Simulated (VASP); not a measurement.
# MgI2 (P-3m1) in VASP: single point with HSE06

Aim: the single point of MgI2 with HSE06.

All numbers are computed with VASP 6.6.1; they aren't measurements. Logs are shortened: lines on timing, memory, paths and dates and some standing lists are left out, and cuts for length are marked.

## 1. The cell of the first run

The structure is trigonal, space group P-3m1 (No. 164). Conventional cell: a = 4.130 Å, b = 4.130 Å, c = 7.025 Å, α = 90.00°, β = 90.00°, γ = 120.00°. Mg (site symmetry -3m) has 6 I at 2.91 Å within 3.8 Å. I (site symmetry 3m) has 3 Mg at 2.91 Å within 3.8 Å.

## 2. Single point, HSE06

Input file POSCAR:

```
MgI2
1.0
    4.1300634803      0.0000000284      0.0000000000
   -2.0650317648      3.5767398790      0.0000000000
    0.0000000000      0.0000000000      7.0251329852
Mg I
1 2
Direct
    0.0000000000      0.0000000000      0.0000000000
    0.3333333333      0.6666666667      0.2375570411
    0.6666666667      0.3333333333      0.7624429589
```

Input file INCAR.step1:

```
ALGO = Normal
EDIFF = 1E-5
ENCUT = 520
GGA = PE
ISIF = 2
ISMEAR = -1
LASPH = True
LREAL = False
LUSENCCL = False
LWAVE = True
NBANDS = 15
NELM = 60
PREC = Accurate
SIGMA = 0.01
```

Input file INCAR.step2:

```
ALGO = Normal
EDIFF = 1E-6
ENCUT = 520
GGA = PE
HFSCREEN = 0.2079
ISIF = 2
ISMEAR = -1
ISTART = 1
LASPH = True
LCHARG = True
LELF = True
LHFCALC = True
LREAL = False
LUSENCCL = False
LVHAR = True
LWAVE = False
NBANDS = 15
NELM = 60
PREC = Accurate
PRECFOCK = Normal
SIGMA = 0.01
```

Input file KPOINTS:

```
k-points
0
Gamma
  5 5 3
```

Potentials or basis: VASP PAW PBE potentials, release 64 (Mg, I).

On the command line:

```bash
$ cat potpaw_PBE.64/Mg/POTCAR potpaw_PBE.64/I/POTCAR > POTCAR
$ cp INCAR.step1 INCAR
$ mpirun -np 1 vasp_std > vasp.out
$ cp INCAR.step2 INCAR
$ mpirun -np 1 vasp_std > vasp.out
```

OUTCAR:

```text
EDIFF = 1E-6
   ENCUT = 520
   GGA = PE
   HFSCREEN = 0.2079
   ISIF = 2
   ISMEAR = -1
   ISTART = 1
   LASPH = True
   LHFCALC = True
   LREAL = False
   NELM = 60
   PREC = Accurate
   PRECFOCK = Normal

 ion  position               nearest neighbor table
   1  0.000  0.000  0.000-   2 2.91   3 2.91   3 2.91   2 2.91   3 2.91   2 2.91
   2  0.333  0.667  0.238-   1 2.91   1 2.91   1 2.91
   3  0.667  0.333  0.762-   1 2.91   1 2.91   1 2.91

  LATTYP: Found a hexagonal cell.
 ALAT       =     4.1300634803
 C/A-ratio  =     1.7009745779

  Lattice vectors:

 A1 = (   4.1300634803,   0.0000000284,   0.0000000000)
 A2 = (  -2.0650317648,   3.5767398790,   0.0000000000)
 A3 = (   0.0000000000,   0.0000000000,   7.0251329852)

Analysis of symmetry for initial positions (statically):
=====================================================================
 Subroutine PRICEL returns:
 Original cell was already a primitive cell.

 Routine SETGRP: Setting up the symmetry group for a
 hexagonal supercell.

 Subroutine GETGRP returns: Found 12 space group operations
 (whereof 12 operations were pure point group operations)
 out of a pool of 24 trial point group operations.

The static configuration has the point symmetry D_3d.

Analysis of symmetry for dynamics (positions and initial velocities):
=====================================================================
 Subroutine PRICEL returns:
 Original cell was already a primitive cell.

 Routine SETGRP: Setting up the symmetry group for a
 hexagonal supercell.

 Subroutine GETGRP returns: Found 12 space group operations
 (whereof 12 operations were pure point group operations)
 out of a pool of 24 trial point group operations.

The dynamic configuration has the point symmetry D_3d.

 Subroutine INISYM returns: Found 12 space group operations
 (whereof 12 operations are pure point group operations),
 and found     1 'primitive' translations

----------------------------------------------------------------------------------------

                                     Primitive cell

  volume of cell :     103.7764

  direct lattice vectors                    reciprocal lattice vectors
     4.130063480  0.000000028  0.000000000     0.242127028  0.139792107 -0.000000000
    -2.065031765  3.576739879  0.000000000    -0.000000002  0.279584211  0.000000000
     0.000000000  0.000000000  7.025132985     0.000000000 -0.000000000  0.142346060

  length of vectors
     4.130063480  4.130063480  7.025132985     0.279584211  0.279584211  0.142346060

  position of ions in fractional coordinates (direct lattice)
     0.000000000  0.000000000  0.000000000
     0.333333333  0.666666667  0.237557041
     0.666666667  0.333333333  0.762442959

  ion indices of the primitive-cell ions
   primitive index   ion index
                 1           1
                 2           2
                 3           3

----------------------------------------------------------------------------------------

 KPOINTS: k-points

Automatic generation of k-mesh.
 Grid dimensions read from file:
 generate k-points for:    5    5    3

 Generating k-lattice:

  Cartesian coordinates                     Fractional coordinates (reciprocal lattice)
     0.048425406  0.027958421 -0.000000000     0.200000000  0.000000000  0.000000000
    -0.000000000  0.055916842  0.000000000     0.000000000  0.200000000  0.000000000
     0.000000000 -0.000000000  0.047448687     0.000000000  0.000000000  0.333333333

  Length of vectors
     0.055916842  0.055916842  0.047448687

  Shift w.r.t. Gamma in fractional coordinates (k-lattice)
     0.000000000  0.000000000  0.000000000

 Subroutine IBZKPT returns following result:
 ===========================================

 Found     12 irreducible k-points:

 Following reciprocal coordinates:
            Coordinates               Weight
  0.000000  0.000000  0.000000      1.000000
  0.200000  0.000000  0.000000      6.000000
  0.400000  0.000000  0.000000      6.000000
  0.200000  0.200000  0.000000      6.000000
  0.400000  0.200000  0.000000      6.000000
  0.000000  0.000000  0.333333      2.000000
  0.200000  0.000000  0.333333      6.000000
  0.000000  0.200000  0.333333      6.000000
  0.400000  0.000000  0.333333      6.000000
  0.000000  0.400000  0.333333      6.000000
  0.200000  0.200000  0.333333     12.000000
  0.400000  0.200000  0.333333     12.000000
   k-points           NKPTS =     12   k-points in BZ     NKDIM =     75   number of bands    NBANDS=     15
   number of dos      NEDOS =    301   number of ions     NIONS =      3
   total plane-waves  NPLWV =  55296
   dimension x,y,z NGX =    32 NGY =   32 NGZ =   54
   dimension x,y,z NGXF=    64 NGYF=   64 NGZF=  108
   ions per type =               1   2
   NGX,Y,Z   is equivalent  to a cutoff of  12.88, 12.88, 12.78 a.u.
   NGXF,Y,Z  is equivalent  to a cutoff of  25.76, 25.76, 25.56 a.u.
 SYSTEM =  unknown system
   PREC   = accura    normal or accurate (medium, high low for compatibility)
   ISTART =      1    job   : 0-new  1-cont  2-samecut
   ICHARG =      0    charge: 1-file 2-atom 10-const
   ISPIN  =      1    spin polarized calculation?
   LNONCOLLINEAR =      F non collinear calculations
   LSORBIT =      F    spin-orbit coupling
   LASPH  =      T    aspherical Exc in radial PAW
   ENCUT  =  520.0 eV  38.22 Ry    6.18 a.u.   7.68  7.68 13.06*2*pi/ulx,y,z
   NELM   =     60;   NELMIN=  2; NELMDL=  0     # of ELM steps
   EDIFF  = 0.1E-05   stopping-criterion for ELM
   LREAL  =      F    real-space projection
   EDIFFG = 0.1E-04   stopping-criterion for IOM
   NSW    =      0    number of steps for IOM
   IBRION =     -1    ionic relax: 0-MD 1-quasi-New 2-CG
   NFREE  =      0    steps in history (QN), initial steepest desc. (CG)
   ISIF   =      2    stress and relaxation
   ISYM   =      3    0-nonsym 1-usesym 2-fastsym
   POTIM  = 0.5000    time-step for ionic-motion
   TEBEG  =    0.0;   TEEND  =   0.0 temperature during run
   PSTRESS=    0.0 pullay stress
   NELECT =      16.0000    total number of electrons
   NUPDOWN=      -1.0000    fix difference up-down
   EMIN   =  10.00;   EMAX   =-10.00  energy-range for DOS
   EFERMI =   0.00;   METHOD = LEGACY
   ISMEAR =    -1;   SIGMA  =   0.01  broadening in eV -4-tet -1-fermi 0-gaus
   EFERMI_NEDOS =   21; number of points for ismear=-14 and -15
   IALGO  =     38    algorithm
   IMIX   =      1    mixing-type and parameters
     AMIX     =   0.40;   BMIX     =  1.00
     AMIX_MAG =   1.60;   BMIX_MAG =  1.00
  volume/ion in A,a.u.               =      34.59       233.44
  Fermi-wavevector in a.u.,A,eV,Ry     =   0.877840  1.658877 10.484687  0.770603
  Thomas-Fermi vector in A             =   1.997844
   LORBIT       =      0    0 simple, 1 ext, 2 COOP (PROOUT), +10 PAW based schemes
   GGA     = PE    functional components
   LHFCALC =     T    Hartree Fock is set to
   PRECFOCK=normal    Normal, Fast or Accurate (Low or Medium for compatibility)
   ENCUT4O =  -1.0   cutoff for four orbital integrals eV
   NKREDX  =     1    reduce k-point grid by
   NKREDY  =     1    reduce k-point grid by
   NKREDZ  =     1    reduce k-point grid by
   AEXX    =    0.2500 exact exchange contribution
   HFSCREEN=    0.2079 screening length (either q_TF or 0.3 A-1)
   HFSCREENC=   0.2079 screening length for correlation (either q_TF or 0.3 A-1)
   ENCUTFOCK=  -1.0 apply spherical cutoff to Coloumb kernel
   IVDW    =     0    specifies the selected vdW correction
   LEPSILON=     F    determine dielectric tensor
   LRPA    =     F    only Hartree local field effects (RPA)
 non-spin polarized calculation
  energy-cutoff  :      520.00
  volume of cell :      103.78
 maximum number of plane-waves:      2810
 NGX is ok and might be reduce to    32
  NGX = 24; NGY = 24; NGZ = 40

 number of electron      16.0000002 magnetization

 Free energy of the ion-electron system (eV)
  ---------------------------------------------------
  ext. energy  EPLUGINS =         0.00000000
  ---------------------------------------------------
  free energy    TOTEN  =        -9.19417434 eV

  energy without entropy =       -9.19417434  energy(sigma->0) =       -9.19417434

 E-fermi :   1.7176     XC(G=0):  -6.8229

 val. band max:        1.4761225493   @ k =   0.0000   0.0000   0.0000
 cond. band min:       6.0915213403   @ k =   0.0000   0.4000   0.3333
 fundamental gap:      4.6153987910
 Fermi energy:         1.7176098285

 k-point     1 :       0.0000    0.0000    0.0000
  band No.  band energies     occupation
      1     -11.6134      2.00000
      2     -10.8512      2.00000
      3      -2.2696      2.00000
      4       1.0907      2.00000
      5       1.0907      2.00000
      6       1.4012      2.00000
      7       1.4761      2.00000
      8       1.4761      2.00000
      9       6.2730      0.00000
     10       7.3189      0.00000
     11       9.3444      0.00000
     12       9.3444      0.00000
     13       9.8923      0.00000
     14      10.7725      0.00000
     15      10.7725      0.00000

 k-point     2 :       0.2000    0.0000    0.0000
  band No.  band energies     occupation
      1     -11.3858      2.00000
      2     -10.7303      2.00000
      3      -1.9815      2.00000
      4      -0.3227      2.00000
      5       0.2907      2.00000
      6       0.6489      2.00000
      7       1.2842      2.00000
      8       1.3607      2.00000
      9       7.2404      0.00000
     10       7.9110      0.00000
     11       9.0015      0.00000
     12       9.6196      0.00000
     13       9.8477      0.00000
     14      10.5941      0.00000
     15      11.4007      0.00000
[... 149 lines left out ...]
      3      -1.8537      2.00000
      4      -1.2564      2.00000
      5      -0.4449      2.00000
      6       0.1768      2.00000
      7       0.4762      2.00000
      8       0.9960      2.00000
      9       7.1720      0.00000
     10       8.2309      0.00000
     11       9.3334      0.00000
     12       9.6701      0.00000
     13      10.0525      0.00000
     14      10.1319      0.00000
     15      11.1131      0.00000

 k-point    12 :       0.4000    0.2000    0.3333
  band No.  band energies     occupation
      1     -10.6876      2.00000
      2     -10.5856      2.00000
      3      -2.2071      2.00000
      4      -1.6047      2.00000
      5      -0.8569      2.00000
      6      -0.3141      2.00000
      7       0.5641      2.00000
      8       0.8484      2.00000
      9       6.8087      0.00000
     10       8.4945      0.00000
     11       8.7604      0.00000
     12       9.2915      0.00000
     13       9.9131      0.00000
     14      11.2070      0.00000
     15      12.4138      0.00000

------------------------ aborting loop because EDIFF is reached ----------------------------------------

  FORCE on cell =-STRESS in cart. coord.  units (eV):
  Direction    XX          YY          ZZ          XY          YZ          ZX
  --------------------------------------------------------------------------------------
  -------------------------------------------------------------------------------------
  Total        0.4581480      0.4581480      0.2726373     -0.0000000      0.0000000      0.0000000
  in kB        7.0732300      7.0732300      4.2091770     -0.0000000      0.0000000      0.0000000
  external PRESSURE =       6.1185457 kB  Pullay stress =       0.0000000 kB

 VOLUME and BASIS-vectors are now :
 -----------------------------------------------------------------------------
  energy-cutoff  :      520.00
  volume of cell :      103.78
      direct lattice vectors                 reciprocal lattice vectors
     4.130063480  0.000000028  0.000000000     0.242127028  0.139792107 -0.000000000
    -2.065031765  3.576739879  0.000000000    -0.000000002  0.279584211  0.000000000
     0.000000000  0.000000000  7.025132985     0.000000000 -0.000000000  0.142346060

 POSITION                                       TOTAL-FORCE (eV/Angst)
 -----------------------------------------------------------------------------------
      0.00000      0.00000      0.00000        -0.000000      0.000000      0.000000
     -0.00000      2.38449      1.66887        -0.000000      0.000000     -0.052732
      2.06503      1.19225      5.35626         0.000000     -0.000000      0.052732
 -----------------------------------------------------------------------------------
    total drift:                                0.000000      0.000000     -0.000000

  FREE ENERGIE OF THE ION-ELECTRON SYSTEM (eV)
  ---------------------------------------------------
  free  energy   TOTEN  =        -9.1941743436 eV

  energy  without entropy=       -9.1941743436  energy(sigma->0) =       -9.19417434
```

It took 13 min on 1 × NVIDIA H100 80GB with 1 thread of AMD EPYC 7R13 (Zen 3), shared host; peak memory 1.2 GiB.

What came out:

```yaml
Free_energy: -9.1942 eV
Pressure: 0.6 GPa
Largest_force: 0.053 eV/Å
Band_gap_on_the_k_mesh: 4.62 eV (least direct gap 4.80 eV)
```

Forces in eV/Å, atoms in the order of the input:
```
Mg   0.000  0.000  0.000
I    0.000  0.000 -0.053
I    0.000  0.000  0.053
```

Levels at points of the mesh, in eV from the valence-band top:
| k point | band 5 | band 6 | band 7 | band 8 | band 9 | band 10 | band 11 | band 12 |
| --- | --- | --- | --- | --- | --- | --- | --- | --- |
| (0.00, 0.00, 0.00) | -0.39 | -0.07 | 0.00 | 0.00 | 4.80 | 5.84 | 7.87 | 7.87 |

Caveat: the PAW data sets were made with another functional, which shifts forces and pressure a little; spin-orbit coupling is left out, which moves the levels of the heavy elements; an odd mesh through Γ misses points on the zone boundary, where band edges can lie; this functional lacks dispersion, which binds the layers, so the pressure and a relaxed spacing across them are unreliable.
